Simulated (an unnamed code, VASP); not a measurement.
# VN in two plane-wave programs, part 2 of 2

One calculation is typed for both programs; each brings its own data sets and cutoff. How far apart do they land?  The cell comes out of the VASP series on this material, whose earlier steps may have relaxed, scaled or displaced it; both programs get it as it stands.

VASP 6.6.1 and the unnamed code.

So far: The structure; VASP: relaxation of cell and atoms, LDA, DFT+U.

### 3. The unnamed code: relaxation of cell and atoms, LDA, DFT+U

Level of this step: the unnamed code beside VASP: Kohn-Sham DFT, plane waves, LDA, DFT+U (unnamed code).

The unnamed code runs on its default PAW (the set named soft_2) files.

The same cell, functional (in two slightly different forms), mesh and smearing now go to the unnamed code, which takes its cutoff from its data sets.

The input, input.yaml:

```yaml
crystal:
  lattice:
    - [2.7175463694, 0.0, 0.0]
    - [-1.3587731848, 2.3534641919, 0.0]
    - [0.0, 0.0, 2.6241620836]
  atoms:
    - { symbol: V, position: [0.66666667, 0.33333333, 0.0] }
    - { symbol: "N", position: [0.33333333, 0.66666667, 0.5] }
hamiltonian:
  xc: lda
  pseudopotentials: { kind: paw }
  hubbard: { sites: [{ species: V, l: d, u_eff: 3.0 }] }
magnetization:
  spin_polarized: true
kpoints:
  mp_grid: { grid: [9, 9, 8] }
scf:
  occupations: { method: gaussian, width: 0.05 }
relax:
  f_tol: 0.01
  max_steps: 60
  cell: { stress_tol: 0.05 }
output:
  forces: true
  stress: true
```

Started as:

```bash
> dft run input.yaml --threads 4 --pin off --max-ram 9216MiB --backend cpu --events-out ev --progress --plain --runs-dir out
```

Numbers of over 12 decimals in the logs are rounded to 6 here.

Output:

```text
V: projections on atomic orbitals take those of the free atom [Ne] 3s2 3p6 3d3 4s2, of charge +0.00 (hamiltonian.pseudopotentials.projection_atoms); the dataset's partial waves leave at most 5.8e-7 of an orbital's norm unspanned inside its sphere
N: projections on atomic orbitals take those of the free atom [He] 2s2 2p3, of charge +0.00 (hamiltonian.pseudopotentials.projection_atoms); the dataset's partial waves leave at most 9.3e-9 of an orbital's norm unspanned inside its sphere
band count auto-derived: 15 (N_el = 18.0; filled up to band 9; 13 by the electrons, moments and atoms)
Engine: dft, aarch64-unknown-linux-gnu
Pseudopotentials: kind: paw
Pseudopotential: V, paw, valence charge 13, recommended cutoff 420 eV (normal), V.paw
Pseudopotential: N, paw, valence charge 5, recommended cutoff 420 eV (normal), N.paw
Functional definition: SPW92
  exchange = slater_x
  correlation = pw_c
Crystal: 2 atoms, lattice volume = 16.783 Å³
Basis set: ecut = 420 eV, 327 PW (Γ)
Bands: 15, of which v1, the nominal top of the filled ones, is band 9 counted from 1 (8 counted from 0)
Symmetry: 12 space group operations
Space group: P-6m2 (ITA 187), of the structure as read, at distance tolerance 2.6e-5 Å
k-points: 60 of 648 (time reversal used)
Non-local potential: V, projectors of the file, l = 0: 3, l = 1: 2, l = 2: 3, l = 3: 1
Non-local potential: N, projectors of the file, l = 0: 2, l = 1: 2, l = 2: 1
PAW form: soft (Blöchl's): semilocal exchange-correlation on the pseudo side does not see the compensation charge
PAW frozen core: V, regenerated for the run's functional, and the local potential with it (the file was generated under x = pbe(κ = 0.804, μ = 0.219515), c = pbe(β = 0.066725))
PAW frozen core: N, regenerated for the run's functional, and the local potential with it (the file was generated under x = pbe(κ = 0.804, μ = 0.219515), c = pbe(β = 0.066725))
PAW one-centre angular grid: V, 590 points (default); XC on 64 Gauss nodes
PAW one-centre angular grid: N, 110 points (default); XC on 64 Gauss nodes
Initial density: superposition of atomic densities (chi_scale 0.1, normalization cell, long waves kept (reshape's long-wave potential 0.00 eV rms))
Initial wavefunctions: pseudopotential atomic-orbital guess
Functional: x = slater, c = lda
SCF iter   1: F=—  HF=-3233.832833 eV  |F-HF|=—  |Δ(HF+E_count)|=         —  Δρ=4.50e-2 (↑4.50e-2 ↓4.50e-2)  dr2=1.29e0  dr2_m=0.00e0  M=0.000 μB ∫|m|=0.000 μB  β_m=0.30  ethr=3.10e-3  ⟨swp⟩=4.5  Hψ=4045  notcnv=0
preconditioner: auto → none  [insulator: Δε(μ)=0.177 eV  Ē_g=12.703 eV  σ=0.050 eV  W_gap=0.88  n_scr=8 (ndim 8)  ℏωp=28.7 eV  f_vac=0.000  D(μ)=0.16/eV (n_scr^D=0)  ε∞_Penn≈6.1]
SCF iter   2: F=—  HF=-3232.244883 eV  |F-HF|=—  |Δ(HF+E_count)|=    1.59e0  Δρ=1.21e-1 (↑1.21e-1 ↓7.67e-2)  dr2=7.18e-1  dr2_m=1.39e0  M=1.504 μB ∫|m|=1.504 μB  ethr=3.10e-3  ⟨swp⟩=3.0  Hψ=2059  notcnv=0  defer=101
Mixer restart at iter 2: flushing history
SCF iter   3: F=—  HF=-3233.316578 eV  |F-HF|=—  |Δ(HF+E_count)|=         —  Δρ=8.46e-2 (↑6.16e-2 ↓8.46e-2)  dr2=4.14e-1  dr2_m=7.23e-1  M=0.292 μB ∫|m|=0.465 μB  β_m=0.30  ethr=3.10e-3  ⟨swp⟩=3.0  Hψ=4158  notcnv=0  defer=69
SCF iter   4: F=—  HF=-3233.483654 eV  |F-HF|=—  |Δ(HF+E_count)|=   1.67e-1  Δρ=6.54e-2 (↑6.54e-2 ↓5.20e-2)  dr2=1.12e-1  dr2_m=5.05e-1  M=0.171 μB ∫|m|=0.327 μB  β_m=0.47  ethr=2.30e-3  ⟨swp⟩=2.3  Hψ=3108  notcnv=0  defer=166
SCF iter   5: F=—  HF=-3233.664070 eV  |F-HF|=—  |Δ(HF+E_count)|=   1.80e-1  Δρ=4.87e-2 (↑3.11e-2 ↓4.87e-2)  dr2=1.89e-1  dr2_m=2.10e-1  M=0.081 μB ∫|m|=0.232 μB  β_m=0.64  ethr=6.21e-4  ⟨swp⟩=3.1  Hψ=3401  notcnv=0  defer=196
SCF iter   6: F=—  HF=-3233.739874 eV  |F-HF|=—  |Δ(HF+E_count)|=   7.58e-2  Δρ=8.32e-3 (↑8.32e-3 ↓4.85e-3)  dr2=7.48e-3  dr2_m=5.14e-3  M=0.008 μB ∫|m|=0.058 μB  β_m=0.66  ethr=6.21e-4  ⟨swp⟩=2.3  Hψ=2987  notcnv=0  defer=197
SCF iter   7: F=—  HF=-3233.741852 eV  |F-HF|=—  |Δ(HF+E_count)|=   1.98e-3  Δρ=2.98e-3 (↑2.98e-3 ↓2.45e-3)  dr2=4.50e-4  dr2_m=1.00e-3  M=0.011 μB ∫|m|=0.051 μB  β_m=0.72  ethr=4.16e-5  ⟨swp⟩=2.1  Hψ=2969  notcnv=0  defer=202
SCF iter   8: F=—  HF=-3233.742561 eV  |F-HF|=—  |Δ(HF+E_count)|=   7.09e-4  Δρ=1.80e-3 (↑1.80e-3 ↓1.75e-3)  dr2=1.15e-5  dr2_m=4.80e-4  M=0.007 μB ∫|m|=0.032 μB  β_m=0.84  ethr=2.50e-6  ⟨swp⟩=2.0  Hψ=2804  notcnv=0  defer=202
Mixer restart at iter 8: flushing history
SCF iter   9: F=—  HF=-3233.743139 eV  |F-HF|=—  |Δ(HF+E_count)|=         —  Δρ=7.26e-5 (↑7.26e-5 ↓7.26e-5)  dr2=2.54e-6  dr2_m=0.00e0  M=0.000 μB ∫|m|=0.000 μB  β_m=0.84  ethr=6.39e-8  ⟨swp⟩=4.9  Hψ=3304  notcnv=0  defer=32
SCF iter  10: F=—  HF=-3233.743141 eV  |F-HF|=—  |Δ(HF+E_count)|=   2.05e-6  Δρ=1.30e-4 (↑1.30e-4 ↓1.30e-4)  dr2=1.17e-5  dr2_m=0.00e0  M=0.000 μB ∫|m|=0.000 μB  β_m=0.60  ethr=1.41e-8  ⟨swp⟩=2.0  Hψ=1625  notcnv=0  defer=32  recentre
SCF iter  11: F=—  HF=-3233.743139 eV  |F-HF|=—  |Δ(HF+E_count)|=   1.90e-6  Δρ=5.20e-5 (↑5.20e-5 ↓5.20e-5)  dr2=1.81e-6  dr2_m=0.00e0  M=0.000 μB ∫|m|=0.000 μB  β_m=0.49  ethr=1.41e-8  ⟨swp⟩=2.0  Hψ=1100  notcnv=0  defer=32
iter 12 did not close the SCF: its close was put off for the readings that it lacked (scf_convergence_deferred on its scf_iter line)
[...]
Initial density: read from a saved state, or passed on in memory by an earlier SCF of this step, an earlier step, the calling program or the single point that the run made first
Stability of the state it starts from, as read at its close in the collinear treatment: not read negative (Ritz values of 1 − χ₀K, real part plus size of imaginary part, from 0.79 to 2.7, by its mixing steps under the symmetry group of the SCF that read it); nothing settles its magnetic order
iter 1 solved again at ethr=8.40e-10 eV; its pass at ethr=3.10e-3 eV (dr2=1.51e-7 eV) is discarded
SCF iter   1: F=—  HF=-3233.743139 eV  |F-HF|=—  |Δ(HF+E_count)|=         —  Δρ=1.40e-7 (↑1.40e-7 ↓1.40e-7)  dr2=6.91e-12  dr2_m=0.00e0  M=0.000 μB ∫|m|=0.000 μB  β_m=0.30  ethr=8.40e-10  ⟨swp⟩=3.5  Hψ=6676  notcnv=0
preconditioner: auto → none  [insulator: Δε(μ)=0.100 eV  Ē_g=12.280 eV  σ=0.050 eV  W_gap=0.79  n_scr=8 (ndim 8)  ℏωp=28.7 eV  f_vac=0.000  D(μ)=0.16/eV (n_scr^D=0)  ε∞_Penn≈6.4]
SCF iter   2: F=-3233.743139 eV  HF=-3233.743139 eV  |F-HF|=1.82e-12  |Δ(HF+E_count)|=  1.53e-10  Δρ=9.96e-8 (↑9.96e-8 ↓9.96e-8)  dr2=2.48e-12  dr2_m=0.00e0  M=0.000 μB ∫|m|=0.000 μB  ethr=1.00e-12  ⟨swp⟩=2.3  Hψ=1701  notcnv=0
SCF 2 converged in 2 iterations: F = -3233.743139 eV  dr2 = 2.48e-12
relax step   1: F+E_penalty+E_count = -3233.74313926 eV  Δ(F+E_penalty+E_count) = +0.000e0 eV  max|allowed force component| = 8.327e-17 eV/Å  Δτ_max = 0.0000 Å  P = -7.644 GPa  Ω = 16.783 Å³  (2 SCF iters, dr2 threshold 1.00e-7 eV, accepted)
[...]
relax step   2: F+E_penalty+E_count = -3233.75174959 eV  Δ(F+E_penalty+E_count) = -8.610e-3 eV  max|allowed force component| = 6.708e-17 eV/Å  Δτ_max = 0.0000 Å  P = -2.615 GPa  Ω = 16.554 Å³  energy of the carried Pulay correction = +1.153e-3 eV  (5 SCF iters, dr2 threshold 2.00e-7 eV, accepted)
[...]
relax step   3: F+E_penalty+E_count = -3233.75328136 eV  Δ(F+E_penalty+E_count) = -1.532e-3 eV  max|allowed force component| = 1.411e-16 eV/Å  Δτ_max = 0.0000 Å  P = +0.083 GPa  Ω = 16.439 Å³  energy of the carried Pulay correction = +1.743e-3 eV  (5 SCF iters, dr2 threshold 2.00e-7 eV, accepted)
[...]
relax step   4: F+E_penalty+E_count = -3233.75326628 eV  Δ(F+E_penalty+E_count) = +1.508e-5 eV  max|allowed force component| = 1.295e-16 eV/Å  Δτ_max = 0.0000 Å  P = +0.001 GPa  Ω = 16.442 Å³  energy of the carried Pulay correction = +1.727e-3 eV  (3 SCF iters, dr2 threshold 5.68e-8 eV, accepted)
[...]
relax step   5: F+E_penalty+E_count = -3233.75181609 eV  Δ(F+E_penalty+E_count) = +1.450e-3 eV  max|allowed force component| = 1.388e-16 eV/Å  Δτ_max = 0.0000 Å  P = -0.140 GPa  Ω = 16.442 Å³  stress off target by 1.64e-1 GPa  SCF on the basis re-selected at this cell (its energy is not comparable with the rows above)  (6 SCF iters)
[...]
relax step   6: F+E_penalty+E_count = -3233.75184909 eV  Δ(F+E_penalty+E_count) = -3.300e-5 eV  max|allowed force component| = 4.626e-17 eV/Å  Δτ_max = 0.0000 Å  P = -0.002 GPa  Ω = 16.436 Å³  energy of the carried Pulay correction = +3.036e-5 eV  (3 SCF iters, dr2 threshold 6.75e-8 eV, accepted)
[...]
relax step   7: F+E_penalty+E_count = -3233.75183851 eV  Δ(F+E_penalty+E_count) = +1.058e-5 eV  max|allowed force component| = 6.708e-17 eV/Å  Δτ_max = 0.0000 Å  P = -0.003 GPa  Ω = 16.436 Å³  stress off target by 3.12e-3 GPa  SCF on the basis re-selected at this cell (its energy is not comparable with the rows above)  (5 SCF iters)
basis re-selected at this cell: Δ(F+E_penalty+E_count) = +1.058e-5 eV, ΔP = -0.001 GPa vs the last step (what re-selecting the basis moved, of the pressure what is left beyond the Pulay correction that the steps carried, after the strain that the cell walked since its last selection, with what the two solves' SCF thresholds leave and, on support functions, any second-order correction that the steps lacked; it is no m [...]
SCF converged after 5 iterations
Magnetization: 0.0000 μB (9.0000 up, 9.0000 down)
Absolute magnetization: 0.0000 μB (∫|ρ↑−ρ↓|)
Spin contamination: 0.0000 ħ² per cell (⟨S²⟩ above its minimum at these occupations)
Per-site moments (μB) at R_I (Å): [(0.0, 0.837745), (0.0, 0.837745)]
Free energy (F): -3233.751839 eV
Harris-Foulkes:  -3233.751839 eV  (|F-HF|=9.09e-12)
Internal energy: -3233.751646 eV  (E = F + TS)
E sigma→0 (E₀):  -3233.751742 eV
Entropy (-TS):   -0.000193 eV (-0.096 meV/atom)
Fermi energy:    18.508192 eV
--- Per-component energies (eV) ---
  E_band       = -87.688210
  E_kinetic    = 472.080227
  E_local      = -919.811079  (includes V_loc(G=0)·N_el)
  E_nonlocal   = 2.888628
  E_hartree    = 408.480153
  E_xc         = -191.416605
  E_vxc        = -244.317786  (∫ρ·V_xc dr)
  E_hubbard    = 3.435964  (on-site DFT+U / exact-exchange correction)
  E_vhub       = 1.210539  (the Hubbard potential's part of the band-sum identity)
  E_paw        = -1178.456822  (= ΣΔE_a)
  E_vpaw       = -216.699420  (= ΣTr[D̂ρ^β])
  E_aug_tail   = 0.000344  (compensation charges beyond the density's cutoff)
  E_ewald      = -1831.378649
  E_core_change = 0.426194  (= ΣΔE_core)
  E_smearing   = -0.000193  (= −TS)
  E_closure    = 0.000000  (closes the sum)
  Σ components = -3233.751839   (vs F -3233.751839, Δ=0.00e0)
--- Forces (eV/Å), atoms counted from 1 ---
  atom   1  V      0.00000000     0.00000000     0.00000000
  atom   2  N      0.00000000     0.00000000     0.00000000
  max |Σ_I F_I| component: 1.85e-16 eV/Å
--- Stress (GPa, compression-positive) ---
       -0.003119      -0.000000      -0.000000
       -0.000000      -0.003119       0.000000
       -0.000000       0.000000      -0.002067
  P = ⅓ Tr σ = -0.0028 GPa (-0.028 kbar)
Occupation matrices written to <dir>
--- Relaxed structure (5 steps of the walk, 5 accepted, 2 SCFs on fresh bases) ---
  F+E_penalty+E_count = -3233.75183851 eV   max|allowed force component| = 6.708e-17 eV/Å   (the final SCF, on the basis selected at the relaxed cell)
  cell:  # Å, volume = 16.4359 Å³
    - [2.699764, 5.735723395443479e-11, 0.0]
    - [-1.349882, 2.338064, 0.0]
    - [0.0, 0.0, 2.603815]
  atoms:
    - { symbol: V, position: [0.666667, 0.333333, 0.0] }
    - { symbol: N, position: [0.333333, 0.666667, 0.5] }
```

Run time: 5.2 s. Hardware: 4 threads of Arm Neoverse V1, shared host; peak memory 0.32 GiB; 18 s of CPU time.

### 4. Comparison

Known differences besides the PAW data sets themselves: U acts on the PAW sphere in VASP and on atomic orbitals in the unnamed code, so only states and trends compare; the two LDA forms differ slightly; both relaxations stop at a tolerance, which leaves soft axes loose, and VASP keeps its plane-wave basis; the cutoff is 420 eV in the unnamed code and 520 eV in VASP; the unnamed code makes its cores anew for this functional, VASP keeps those of its LDA data sets; the unnamed code adds a Pulay correction to the stress that steers its cell, VASP none. Total energies have different zeros and are not compared.

Compared:

| quantity | unnamed code | VASP | difference |
| --- | --- | --- | --- |
| volume (Å³) | 16.44 | 16.78 | -2.07 % |
| edge a after relaxation, in the typed setting (Å) | 2.700 | 2.717 | -0.65 % |
| edge c after relaxation, in the typed setting (Å) | 2.604 | 2.624 | -0.78 % |

The walks stopped with 0.00 GPa left in the unnamed code and -0.11 GPa in VASP; each walk ends within a tolerance, so the volume difference is uncertain by about these residues over the bulk modulus, most in soft cells.

### 5. What came out

```json
{
  "difference in volume (relaxation of cell and atoms, LDA, DFT+U)": "-2.1 %"
}
```

In words: The difference in volume is -2.1 % (relaxation of cell and atoms, LDA, DFT+U), beyond the 1.2 % picked in this series as the mark of a large difference, as far as the stopping tolerances let one tell. How closely two codes agree says nothing of how well the functional describes the real material.

[Lines on the potential files, build, host, timing and source positions are cut from VASP's logs without a mark.]

[Logs are printed without paths, hosts, clocks, repeated set-up lines and the standing remarks that a program may print on its own settings, such as how far it seeks lower states.]

[Hosts, paths, dates, database ids (printed as entryN), source tags and the programs' standing remarks are cut or masked in the printed files.]
